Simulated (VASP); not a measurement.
Input of a VASP 6.6.1 run:

File INCAR:

```
SYSTEM = B2Ru
  PREC = Accurate
  ENCUT = 520
  EDIFF = 1E-6
  ISMEAR = 0
  SIGMA = 0.05
  LREAL = .FALSE.
  LASPH = .TRUE.
  NELM = 100
  ALGO = Normal
  ISIF = 2
  LWAVE = .FALSE.
  LCHARG = .TRUE.
  LDIPOL = .TRUE.
  IDIPOL = 3
  DIPOL = 0.5 0.5 0.500
  GGA = PE
  LELF = .TRUE.
  LVHAR = .TRUE.
  LVACPOTAV = .TRUE.
```

KPOINTS

```
regular mesh
0
G
  10 10 1
  0 0 0
```

Contents of POSCAR:

```
B2Ru
1.0
    2.9050998265      0.0000000000      0.0000000000
   -1.4525499133      2.5158902503      0.0000000000
    0.0000000000      0.0000000000     28.5248750000
B Ru
8 4
Direct
    0.3333333333      0.6666666666      0.2629284090
    0.6666666667      0.3333333334      0.2879022257
    0.6666666667      0.3333333334      0.3877076587
    0.6666666667      0.3333333334      0.4875130916
    0.3333333333      0.6666666666      0.5124869084
    0.3333333333      0.6666666666      0.6122923413
    0.3333333333      0.6666666666      0.7120977743
    0.6666666667      0.3333333334      0.7370715910
    0.3333333333      0.6666666666      0.3382316531
    0.3333333333      0.6666666666      0.4371836643
    0.6666666667      0.3333333334      0.5628163357
    0.6666666667      0.3333333334      0.6617683469
```

Potentials or basis: VASP PAW PBE potentials, release 64 (B, Ru_pv).

The run is started by

```console
$ cat potpaw_PBE.64/B/POTCAR potpaw_PBE.64/Ru_pv/POTCAR > POTCAR
$ mpirun -np 1 vasp_std > vasp.out
```

Problem. What does it give for the work function of the upper face?

Solution. 5.22 eV.

Problem. What does it give for the work function of the lower face?

Solution. 5.22 eV.

Problem. Estimate the largest force.

Solution. 1.685 eV/Å.

Problem. What does it give for the band gap on the k mesh?

Solution. None (metal or under the smearing width).

Forces on the atoms (eV/Å):
```
B    0.000  0.000  1.434
B    0.000  0.000 -1.685
B    0.000  0.000 -0.115
B    0.000  0.000 -0.668
B    0.000  0.000  0.668
B    0.000  0.000  0.115
B    0.000  0.000  1.685
B    0.000  0.000 -1.434
Ru   0.000  0.000  0.043
Ru   0.000  0.000  0.173
Ru   0.000  0.000 -0.173
Ru   0.000  0.000 -0.043
```

Timing: the VASP run behind this took 3.7 min (wall time) on one MPI rank of AMD EPYC 9R45 (Zen 5). The host was shared with other jobs, which can slow a run.
